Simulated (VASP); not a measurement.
# Ta2Se: electronic free energy of the static lattice less the lowest against volume, fitted and tested on a withheld row

System: Ta2Se, 4 Ta and 2 Se in the cell, space group P4/nmm. From the study “A VASP study of Ta2Se (r2SCAN): structure first, properties next”.

Method: r2SCAN; plane waves and PAW (Ta_pv, Se) (VASP 6.6.1). Settings shared by all rows: PAW datasets (Ta_pv, Se), PAW release PBE 64, 7×7×3 k-mesh, ENCUT 400 eV, ISMEAR 0, SIGMA 0.05 eV. Spin-orbit coupling is left out, and with elements this heavy it would split and shift bands near the Fermi level. The k-sampling is coarse for a metal, so the Fermi level, pressures and the shape of the cell carry errors. Modes at Γ alone can't show that the crystal is stable at other wave vectors. The bonds form layers, and without a dispersion term the spacing between them, and what depends on it, is unreliable. No search among competing phases was made, and a listed structure need not be the one stable at ambient conditions. All values are for a static lattice at zero temperature.

Each row is one run; the cell is scaled evenly and the fractional positions agree within 0.0002.

Computed values, one withheld:

```csv
volume (Å³/atom),electronic free energy of the static lattice less the lowest (meV/atom)
18.396,41.58
18.788,17.98
19.179,4.45
19.57,0.00
19.962,3.73
20.353,?
20.745,32.65
```

Fit the rows given and predict the electronic free energy of the static lattice less the lowest at volume = 20.353 Å³/atom.

**Law.** Energy against volume follows the Birch–Murnaghan form, which is a polynomial in the Eulerian strain: third order, a cubic in t = (V/19.57)^(−2/3) − 1. In symbols, E = c0 + c1 t + c2 t² + c3 t³, with electronic free energy of the static lattice less the lowest in meV/atom.

**Fit.** Least squares on 6 rows gives c0 = -5.7997e-4, c1 = 17.8307, c2 = 22978.8 and c3 = 1268.38.

```
volume (Å³/atom)          t  computed     fit  computed − fit
          18.396   0.042105     41.58  41.583          -0.003
          18.788   0.027559     17.98  17.970           0.010
          19.179   0.013545      4.45   4.460          -0.010
           19.57          0      0.00  -0.001           0.001
          19.962  -0.013135      3.73   3.727           0.003
          20.745  -0.038126     32.65  32.651          -0.001
```

The slope vanishes at t = -3.88e-4, so the minimum lies at V = 19.57 × (1 + t)^(−3/2) = 19.58 Å³/atom. There B = V d²E/dV² = (4/9)(1 + t)² (d²E/dt²) / V = 167 GPa.

Shape and fractional positions are held, so this modulus can lie above that of a cell free to relax.

**Prediction.** At volume = 20.353 Å³/atom, t = -0.025815, so the law predicts 14.830 meV/atom. The computed value is 14.86 meV/atom, 0.030 above the prediction. The row lies between fitted rows, so this is an interpolation. The miss is 4.8 times the rms residual of the fit, 0.006.

Measured cost of this study's runs, whether or not they are used above (VASP, SCF, r2SCAN, Ta2Se, 6 atoms, k-mesh 7×7×3, cutoff 400 eV): 5 runs, 24 to 25 s each, on 4 MPI ranks of Intel Xeon 6975P-C (Granite Rapids), shared host.

[Lines on the potential files, build, host, timing and source positions are cut from VASP's logs without a mark.]

[Logs are printed without paths, hosts, clocks, repeated set-up lines and the standing remarks that a program may print on its own settings, such as how far it seeks lower states.]

[Hosts, paths, dates, database ids (printed as entryN), source tags and the programs' standing remarks are cut or masked in the printed files.]

[A measured line is paired with the nearest computed mode of its activity, which favours agreement.]

[In band tables of VASP the shares of atoms and orbitals are scaled to a sum of 1 inside the atoms' spheres.]
